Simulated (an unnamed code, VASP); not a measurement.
## CsCl: VASP beside the unnamed code

One calculation is typed for both programs; each brings its own data sets. How far apart do they land? The cell is taken from a series of runs on this material, whose earlier steps may have relaxed, scaled, displaced or heated it; both programs get it as it stands.

Method: plane waves, with VASP 6.6.1 beside it; HSE06, in the unnamed code.

## Step 1: The starting structure

The structure is cubic, space group Pm-3m (No. 221). The conventional cell has a = 4.123 Å, b = 4.123 Å, c = 4.123 Å, α = 90.00°, β = 90.00°, γ = 90.00°. Nearest to Cs lie 8 Cl at 3.57 Å. Cl has 8 Cs at 3.57 Å nearest. Farther neighbours and most contacts between anions are not listed.

Structure file:

```cif
data_structure
_symmetry_space_group_name_H-M 'Pm-3m'
_symmetry_Int_Tables_number 221
_cell_length_a 4.1230
_cell_length_b 4.1230
_cell_length_c 4.1230
_cell_angle_alpha 90.000
_cell_angle_beta 90.000
_cell_angle_gamma 90.000
_cell_volume 70.09
loop_
_atom_site_label
_atom_site_type_symbol
_atom_site_symmetry_multiplicity
_atom_site_Wyckoff_symbol
_atom_site_fract_x
_atom_site_fract_y
_atom_site_fract_z
_atom_site_occupancy
Cs1 Cs 1 a 0.00000 0.00000 0.00000 1
Cl1 Cl 1 b 0.50000 0.50000 0.50000 1
```

## Step 2: VASP: single point, HSE06

A single point takes one fixed geometry, so differences don't come from the geometry; what else differs is listed under the comparison.

Lines of VASP's logs that name or quote its potential files are left out.

The run reads the wave functions of an earlier VASP run, which isn't shown here.

INCAR

```
SYSTEM = CsCl
PREC = Accurate
ENCUT = 400
EDIFF = 1E-06
NELM = 100
ISMEAR = 0
SIGMA = 0.02
LREAL = .FALSE.
ALGO = Normal
LHFCALC = .TRUE.
AEXX = 0.25
GGA = PE
HFSCREEN = 0.208
LASPH = .TRUE.
NBANDS = 14
PRECFOCK = Fast
LORBIT = 11
LWAVE = .FALSE.
LCHARG = .FALSE.
KPAR = 8
ISIF = 2
```

POSCAR

```
CsCl
1.0
    4.1230000000      0.0000000000      0.0000000000
    0.0000000000      4.1230000000      0.0000000000
    0.0000000000      0.0000000000      4.1230000000
Cs Cl
1 1
Direct
    0.0000000000      0.0000000000      0.0000000000
    0.5000000000      0.5000000000      0.5000000000
```

KPOINTS

```
Automatic mesh
0
Gamma
4 4 4
0 0 0
```

PAW data sets: Cs_sv and Cl (PBE family, release 64).

On the command line:

```sh
$ mpirun -np 8 vasp_std
```

Numbers of over 12 decimals in the logs are rounded to 6 here.

Log:

```text
[banner, memory and clock lines left out]
running    8 mpi-ranks, on    1 nodes
 distrk:  each k-point on    1 cores,    8 groups
 distr:  one band on    1 cores,    1 groups

 POSCAR found type information on POSCAR CsCl
 POSCAR found :  2 types and       2 ions
|                                                                             |
|           W    W    AA    RRRRR   N    N  II  N    N   GGGG   !!!           |
|           W    W   A  A   R    R  NN   N  II  NN   N  G    G  !!!           |
|           W    W  A    A  R    R  N N  N  II  N N  N  G       !!!           |
|           W WW W  AAAAAA  RRRRR   N  N N  II  N  N N  G  GGG   !            |
|           WW  WW  A    A  R   R   N   NN  II  N   NN  G    G                |
|           W    W  A    A  R    R  N    N  II  N    N   GGGG   !!!           |
|                                                                             |
|     For optimal performance we recommend to set                             |
|       NCORE = 2 up to number-of-cores-per-socket                            |
|     NCORE specifies how many cores store one orbital (NPAR=cpu/NCORE).      |
|     This setting can greatly improve the performance of VASP for DFT.       |
|     The default, NCORE=1 might be grossly inefficient on modern             |
|     multi-core architectures or massively parallel machines. Do your        |
|     Unfortunately you need to use the default for GW and RPA                |
|     calculations (for HF NCORE is supported but not extensively tested      |
|     yet).                                                                   |
|                                                                             |

 LDA part: xc-table for (Slater+PW92), standard interpolation
 found WAVECAR, reading the header
 POSCAR, INCAR and KPOINTS ok, starting setup
 FFT: planning ... GRIDC
 FFT: planning ... GRID_SOFT
 FFT: planning ... GRID
 reading WAVECAR
 the WAVECAR file was read successfully
 initial charge from wavefunction
 entering main loop
       N       E                     dE             d eps       ncg     rms          rms(c)
DAV:   1    -0.762090181899E+01   -0.76209E+01   -0.34608E-01   280   0.432E+00    0.110E+00
DAV:   2    -0.762237350243E+01   -0.14717E-02   -0.45240E-03   312   0.465E-01    0.695E-01
DAV:   3    -0.762176549481E+01    0.60801E-03   -0.53121E-04   316   0.169E-01    0.415E-01
DAV:   4    -0.762160106659E+01    0.16443E-03   -0.16498E-04   304   0.898E-02    0.246E-01
DAV:   5    -0.762155390714E+01    0.47159E-04   -0.32548E-05   316   0.436E-02    0.144E-01
DAV:   6    -0.762153876673E+01    0.15140E-04   -0.88663E-06   316   0.255E-02    0.843E-02
DAV:   7    -0.762153463972E+01    0.41270E-05   -0.28491E-06   328   0.158E-02    0.491E-02
DAV:   8    -0.762153430399E+01    0.33572E-06   -0.91305E-07   218   0.962E-03
   1 F= -.76215343E+01 E0= -.76215343E+01  d E =-.127679E-12
```

OUTCAR, selected parts (step 2):

```text
ion  position               nearest neighbor table
   1  0.000  0.000  0.000-
   2  0.500  0.500  0.500-

  LATTYP: Found a simple cubic cell.
 ALAT       =     4.1230000000

 Subroutine GETGRP returns: Found 48 space group operations
 (whereof 48 operations were pure point group operations)

The static configuration has the point symmetry O_h .

 Found     10 irreducible k-points:

   k-points           NKPTS =     10   k-points in BZ     NKDIM =     64   number of bands    NBANDS=     14

   dimension x,y,z NGX =    28 NGY =   28 NGZ =   28
   dimension x,y,z NGXF=    56 NGYF=   56 NGZF=   56

   ENCUT  =  400.0 eV  29.40 Ry    5.42 a.u.   6.72  6.72  6.72*2*pi/ulx,y,z

   NELECT =      16.0000    total number of electrons

 k-points in reciprocal lattice and weights: Automatic mesh
   0.00000000  0.00000000  0.00000000       0.016
   0.25000000  0.00000000  0.00000000       0.094
   0.50000000  0.00000000  0.00000000       0.047
   0.25000000  0.25000000  0.00000000       0.188
   0.50000000  0.25000000  0.00000000       0.188
   0.50000000  0.50000000  0.00000000       0.047
   0.25000000  0.25000000  0.25000000       0.125
   0.50000000  0.25000000  0.25000000       0.188
   0.50000000  0.50000000  0.25000000       0.094
   0.50000000  0.50000000  0.50000000       0.016

  exchange ACFDT corr.  =         0.00000000  see jH, gK, PRB 81, 115126

 average (electrostatic) potential at core
       1 -44.4459       2 -89.0678

 E-fermi :  -1.1751

 k-point     1 :       0.0000    0.0000    0.0000
  band No.  band energies     occupation
    ...
      4      -7.3305      2.00000
      5      -7.3305      2.00000
      6      -1.2693      2.00000
      7      -1.2693      2.00000
      8      -1.2693      2.00000
      9       5.3070      0.00000
     10       5.4039      0.00000
     11       5.4039      0.00000
     12      10.3234      0.00000
     13      10.3234      0.00000
    ...

 k-point     2 :       0.2500    0.0000    0.0000
  band No.  band energies     occupation
    ...
      4      -7.2524      2.00000
      5      -7.2524      2.00000
      6      -1.9385      2.00000
      7      -1.3911      2.00000
      8      -1.3911      2.00000
      9       5.8297      0.00000
     10       6.4878      0.00000
     11       6.9314      0.00000
     12       9.9301      0.00000
     13       9.9301      0.00000
    ...

 k-point     3 :       0.5000    0.0000    0.0000
  band No.  band energies     occupation
    ...
      4      -7.1705      2.00000
      5      -7.1705      2.00000
      6      -2.4924      2.00000
      7      -1.5196      2.00000
      8      -1.5196      2.00000
      9       6.4979      0.00000
     10       7.7531      0.00000
     11       9.0034      0.00000
     12       9.3453      0.00000
     13       9.7715      0.00000
    ...

  Total        0.2807137      0.2807137      0.2807137      0.0000000      0.0000000      0.0000000
  in kB        6.4170319      6.4170319      6.4170319      0.0000000      0.0000000      0.0000000
  external PRESSURE =       6.4170319 kB  Pullay stress =       0.0000000 kB

  energy-cutoff  :      400.00
  volume of cell :       70.09
      direct lattice vectors                 reciprocal lattice vectors
     4.123000000  0.000000000  0.000000000     0.242541838  0.000000000  0.000000000
     0.000000000  4.123000000  0.000000000     0.000000000  0.242541838  0.000000000
     0.000000000  0.000000000  4.123000000     0.000000000  0.000000000  0.242541838

 POSITION                                       TOTAL-FORCE (eV/Angst)
 -----------------------------------------------------------------------------------
      0.00000      0.00000      0.00000         0.000000      0.000000      0.000000
      2.06150      2.06150      2.06150         0.000000      0.000000      0.000000
 -----------------------------------------------------------------------------------
    total drift:                               -0.000040     -0.000040     -0.000039

  FREE ENERGIE OF THE ION-ELECTRON SYSTEM (eV)
  ---------------------------------------------------
  free  energy   TOTEN  =        -7.6215343040 eV

  energy  without entropy=       -7.6215343040  energy(sigma->0) =       -7.62153430

 total charge
# of ion       s       p       d       tot
------------------------------------------
    1        2.147   4.744   0.026   6.917
    2        1.584   3.570   0.000   5.154
--------------------------------------------------
tot          3.731   8.315   0.026  12.071

[... 3 further parts left out ...]
```

The k-mesh is coarse for exact exchange; levels may shift by about 0.1 eV on a finer one.

## Step 3: unnamed code: single point, HSE06

The unnamed code runs on its default PAW (the set named soft_2) files.

The same cell, functional, mesh and smearing now go to the unnamed code, which takes its cutoff from its data sets.

input.yaml

```yaml
crystal:
  lattice:
    - [4.123, 0.0, 0.0]
    - [0.0, 4.123, 0.0]
    - [0.0, 0.0, 4.123]
  atoms:
    - { symbol: Cs, position: [0.0, 0.0, 0.0] }
    - { symbol: Cl, position: [0.5, 0.5, 0.5] }
kpoints:
  mp_grid: { grid: [4, 4, 4] }
  band_path:
    path: [[0.0, 0.0, 0.0], [0.0, 0.5, 0.0], [0.5, 0.5, 0.0], [0.5, 0.5, 0.5]]
    npoints: 1
hamiltonian:
  xc: hse06
scf:
  occupations: { method: gaussian, width: 0.02 }
  n_extra_bands: 5
output:
  eigenvalues: true
  populations: true
```

On the command line:

```sh
$ dft run input.yaml --threads 8 --pin off --max-ram 16384MiB --backend cpu --events-out ev --progress --plain --runs-dir out
```

Log:

```text
scf.n_extra_bands = 5 over 8 filled bands (N_el = 16.0): the run solves 13 bands
Engine: dft, aarch64-unknown-linux-gnu
Pseudopotentials: kind: paw
Pseudopotential: Cs, paw, valence charge 9, recommended cutoff 420 eV (normal), Cs.paw
Pseudopotential: Cl, paw, valence charge 7, recommended cutoff 420 eV (normal), Cl.paw
Functional definition: HSE06
  parameter a = 0.25
  parameter omega = 0.11/bohr
  exchange = pbe_x - a*pbe_x_sr(omega) + a*exact_x_sr(omega)
  correlation = pbe_c
Crystal: 2 atoms, lattice volume = 70.087 Å³
Basis set: ecut = 420 eV, 1357 PW (Γ)
Bands: 13, of which v1, the nominal top of the filled ones, is band 8 counted from 1 (7 counted from 0)
Symmetry: 48 space group operations
Space group: Pm-3m (ITA 221), of the structure as read, at distance tolerance 4.1e-5 Å
k-points: 10 of 64
Non-local potential: Cs, projectors of the file, l = 0: 3, l = 1: 2, l = 2: 2, l = 3: 2
Non-local potential: Cl, projectors of the file, l = 0: 2, l = 1: 2, l = 2: 2
PAW form: soft (Blöchl's): semilocal exchange-correlation on the pseudo side does not see the compensation charge
PAW frozen core: Cs, regenerated for the run's functional, and the local potential with it (the file was generated under x = pbe(κ = 0.804, μ = 0.219515), c = pbe(β = 0.066725))
PAW frozen core: Cl, regenerated for the run's functional, and the local potential with it (the file was generated under x = pbe(κ = 0.804, μ = 0.219515), c = pbe(β = 0.066725))
PAW one-centre angular grid: Cs, 194 points (default); XC on 96 Gauss nodes
PAW one-centre angular grid: Cl, 110 points (default); XC on 64 Gauss nodes
Initial density: superposition of atomic densities (neutral atoms: chi_scale 0, normalization atom), corrected by the library's trained network
Initial wavefunctions: pseudopotential atomic-orbital guess
Functional: x = pbe(κ = 0.804, μ = 0.219515), c = pbe(β = 0.066725), warm-up for x = pbe(κ = 0.804, μ = 0.219515) + 0.25 (exact − pbe) at short range (hse, ω = 0.207870 Å⁻¹), c = pbe(β = 0.066725); HSE06 as pw.x's `hse` composes it (authors' and Libxc's form: `xc: wpbeh`)
SCF iter   1: F=—  HF=-6754.119553 eV  |F-HF|=—  |Δ(HF+E_count)|=         —  Δρ=6.67e-4  dr2=4.55e-4  ethr=1.77e-3  ⟨swp⟩=2.0  Hψ=1032  notcnv=0
preconditioner: auto → none  [insulator: Δε(μ)=5.271 eV  Ē_g=12.512 eV  σ=0.020 eV  W_gap=1.00  n_scr=6 (ndim 8)  ℏωp=16.6 eV  f_vac=0.000  D(μ)=0.00/eV (n_scr^D=0)]
iter 2 solved again at ethr=1.05e-7 eV; its pass at ethr=2.84e-6 eV (dr2=1.69e-5 eV) is discarded
SCF iter   2: F=-6754.119718 eV  HF=-6754.119670 eV  |F-HF|=4.76e-5  |Δ(HF+E_count)|=   1.17e-4  Δρ=1.41e-4  dr2=1.66e-5  ethr=1.05e-7  ⟨swp⟩=3.2  Hψ=691  notcnv=0
SCF 1 stopped early in 2 iterations: F = -6754.119718 eV  dr2 = 1.66e-5
  greatest PAW one-centre occupation: 0.925 electrons in one spin orbital (limit 2), on the Cs atom at site 0 (counted from 0), in its partial waves of l = 0
Initial density: handed on by an earlier stage of this run
Initial wavefunctions: those handed on with the density
Functional: x = pbe(κ = 0.804, μ = 0.219515) + 0.25 (exact − pbe) at short range (hse, ω = 0.207870 Å⁻¹), c = pbe(β = 0.066725); HSE06 as pw.x's `hse` composes it (authors' and Libxc's form: `xc: wpbeh`)
Exchange kernel: α = 0.2500, screened, ω = 0.2079 Å⁻¹, Wigner–Seitz truncation, v(0) = 1037.3335 eV·Å³, q-mesh 4×4×4, nearest image of the exchange supercell L = 16.49 Å, pair-density grid 18×18×18, without the augmentation charges, whose exchange is taken in its separable form by FFT convolution over the k-point mesh (sized by the pseudopotential files, 30×30×30 at the most), smooth part of the exact exchange by density-matrix convolution
Frozen-core exchange: fock
SCF iter   1: F=—  HF=-6759.867550 eV  |F-HF|=—  |Δ(HF+E_count)|=         —  Δρ=2.32e-3  dr2=3.87e-3  ethr=1.04e-6  ⟨swp⟩=9.0  Hψ=742  notcnv=0
preconditioner: auto → none  [insulator: Δε(μ)=6.613 eV  Ē_g=14.205 eV  σ=0.020 eV  W_gap=1.00  n_scr=6 (ndim 8)  ℏωp=16.6 eV  f_vac=0.000  D(μ)=0.00/eV (n_scr^D=0)]
SCF iter   2: F=—  HF=-6759.866313 eV  |F-HF|=—  |Δ(HF+E_count)|=   1.24e-3  Δρ=1.10e-3  dr2=6.24e-4  ethr=1.04e-6  ⟨swp⟩=3.9  Hψ=412  notcnv=0
SCF iter   3: F=—  HF=-6759.867831 eV  |F-HF|=—  |Δ(HF+E_count)|=   1.52e-3  Δρ=4.10e-4  dr2=1.39e-4  ethr=1.04e-6  ⟨swp⟩=3.4  Hψ=289  notcnv=0
SCF iter   4: F=—  HF=-6759.867798 eV  |F-HF|=—  |Δ(HF+E_count)|=   3.33e-5  Δρ=5.93e-5  dr2=4.20e-6  ethr=8.28e-7  ⟨swp⟩=2.8  Hψ=225  notcnv=0
SCF iter   5: F=-6759.867811 eV  HF=-6759.867811 eV  |F-HF|=2.04e-7  |Δ(HF+E_count)|=   1.39e-5  Δρ=2.39e-5  dr2=6.81e-7  ethr=1.65e-8  ⟨swp⟩=4.0  Hψ=359  notcnv=0
SCF 2 stopped early in 5 iterations: F = -6759.867811 eV  dr2 = 6.81e-7
  greatest PAW one-centre occupation: 0.928 electrons in one spin orbital (limit 2), on the Cs atom at site 0 (counted from 0), in its partial waves of l = 0
hybrid outer 1: dexx = +1.786e-3 eV, tail = 5.63e-6 eV
Exchange kernel: α = 0.2500, screened, ω = 0.2079 Å⁻¹, Wigner–Seitz truncation, v(0) = 1037.3335 eV·Å³, q-mesh 4×4×4, nearest image of the exchange supercell L = 16.49 Å, pair-density grid 18×18×18, without the augmentation charges, whose exchange is taken in its separable form by FFT convolution over the k-point mesh (sized by the pseudopotential files, 30×30×30 at the most), smooth part of the exact exchange by density-matrix convolution
Frozen-core exchange: fock
SCF iter   1: F=—  HF=-6759.867861 eV  |F-HF|=—  |Δ(HF+E_count)|=         —  Δρ=1.83e-5  dr2=1.15e-7  ethr=1.76e-7  ⟨swp⟩=4.7  Hψ=354  notcnv=0
preconditioner: auto → none  [insulator: Δε(μ)=6.590 eV  Ē_g=14.196 eV  σ=0.020 eV  W_gap=1.00  n_scr=6 (ndim 8)  ℏωp=16.6 eV  f_vac=0.000  D(μ)=0.00/eV (n_scr^D=0)]
SCF iter   2: F=-6759.867861 eV  HF=-6759.867861 eV  |F-HF|=4.06e-9  |Δ(HF+E_count)|=   5.93e-8  Δρ=9.46e-6  dr2=2.42e-8  ethr=5.26e-10  ⟨swp⟩=4.2  Hψ=344  notcnv=0
SCF 3 converged in 2 iterations: F = -6759.867861 eV  dr2 = 2.42e-8
  greatest PAW one-centre occupation: 0.929 electrons in one spin orbital (limit 2), on the Cs atom at site 0 (counted from 0), in its partial waves of l = 0
hybrid outer 2: dexx = +8.691e-8 eV, tail = 5.54e-8 eV, Δε = 1.46e-3 eV (about 1.56e-4 eV left of the loop's levels)
NSCF: frozen V_eff on 4 k-points
hybrid SCF converged: 2 outer / 7 inner (+2 warm-up), last move |dexx| = 8.69e-8 eV, tail = 5.54e-8 eV
Stability not checked: this state was not tested for a lower state beside it, because the functional holds exact exchange (a hybrid, or Hartree-Fock), whose exchange loop this test does not read (fock_operator; see scf.lower_state_search)
Free energy (F): -6759.867861 eV
Frozen-core exchange: fock
Harris-Foulkes:  -6759.867861 eV  (|F-HF|=4.06e-9)
Internal energy: -6759.867861 eV  (E = F + TS)
E sigma→0 (E₀):  -6759.867861 eV
Fermi energy:    5.361108 eV
--- Per-component energies (eV) ---
  E_band       = -75.246367
  E_kinetic    = 304.559683
  E_local      = -426.312805  (includes V_loc(G=0)·N_el)
  E_nonlocal   = 58.485355
  E_hartree    = 138.697480
  E_xc         = -226.930995
  E_vxc        = -200.295620  (∫ρ·V_xc dr)
  E_exx        = -31.580113  (= α·E_x^exact, valence–valence)
  E_paw        = -5755.963770  (= ΣΔE_a)
  E_vpaw       = -25.917795  (= ΣTr[D̂ρ^β])
  E_aug_tail   = 0.000089  (compensation charges beyond the density's cutoff)
  E_ewald      = -820.553834
  E_core_change = -0.268951  (= ΣΔE_core)
  E_smearing   = -0.000000  (= −TS)
  E_closure    = -0.000000  (closes the sum)
  Σ components = -6759.867861   (vs F -6759.867861, Δ=-9.09e-13)
--- Band table (eV; the first three rows and the last of 10) ---
  k-point 0: bands = [... 4 lower, -3.9741, 2.0663, 2.0663, 2.0663, 8.6559, 8.7478, 8.7478, 13.6511, ... 1 higher]
  k-point 1: bands = [... 4 lower, -3.8953, 1.3994, 1.9459, 1.9459, 9.1678, 9.8291, 10.2680, 13.2384, ... 1 higher]
  k-point 2: bands = [... 4 lower, -3.8129, 0.8474, 1.8189, 1.8189, 9.8397, 11.0955, 12.3501, 12.4489, ... 1 higher]
  k-point 9: bands = [... 4 lower, -4.5253, 0.9140, 0.9140, 0.9140, 12.0394, 12.0394, 12.0394, 13.9692, ... 1 higher]
--- Löwdin populations: 2 sites ---
  site symbol       q [e]
     0     Cs      8.1886
     1     Cl      7.7413
  spilling = 0.004379 (of n_electrons = 16.000000)
```

It took 5.4 s on 8 threads of Arm Neoverse V2, shared host; peak memory 1 GiB.

The column dr2 measures how far the density is from self-consistency, as an energy; F and HF (Harris–Foulkes) agree once it is small.

## Step 4: Differences

Known differences besides the potentials themselves: exact exchange at q = 0 is treated differently, which shows on coarse meshes; VASP keeps PBE cores, the unnamed code makes them for the functional; the cutoff is 420 eV in the unnamed code and 400 eV in VASP; VASP takes a coarser grid for exact exchange (PRECFOCK = Fast). Total energies have different zeros and are not compared.

The two programs side by side:

```tsv
quantity	unnamed code	VASP	difference
gap on the k mesh (eV)	6.590	6.576	+0.013
```

A gap on the mesh is an upper bound, since the band edges may lie between its points.

## Step 5: Outcome

```json
{
  "difference in gap on the k mesh (single point, HSE06)": "0.013 eV"
}
```

**Reading.** The difference in gap on the k mesh is 0.013 eV (single point, HSE06), within the 0.08 eV picked in this series as the mark of a large difference. Such differences can come from data sets, numerical settings and the points named under the comparisons, not from the functional's error against experiment.

[Lines on the potential files, build, host, timing and source positions are cut from VASP's logs without a mark.]

[Logs are printed without paths, hosts, clocks, repeated set-up lines and the standing remarks that a program may print on its own settings, such as how far it seeks lower states.]

[Hosts, paths, dates, database ids (printed as entryN), source tags and the programs' standing remarks are cut or masked in the printed files.]

[VASP runs that did not converge can be left out without a line of their own.]
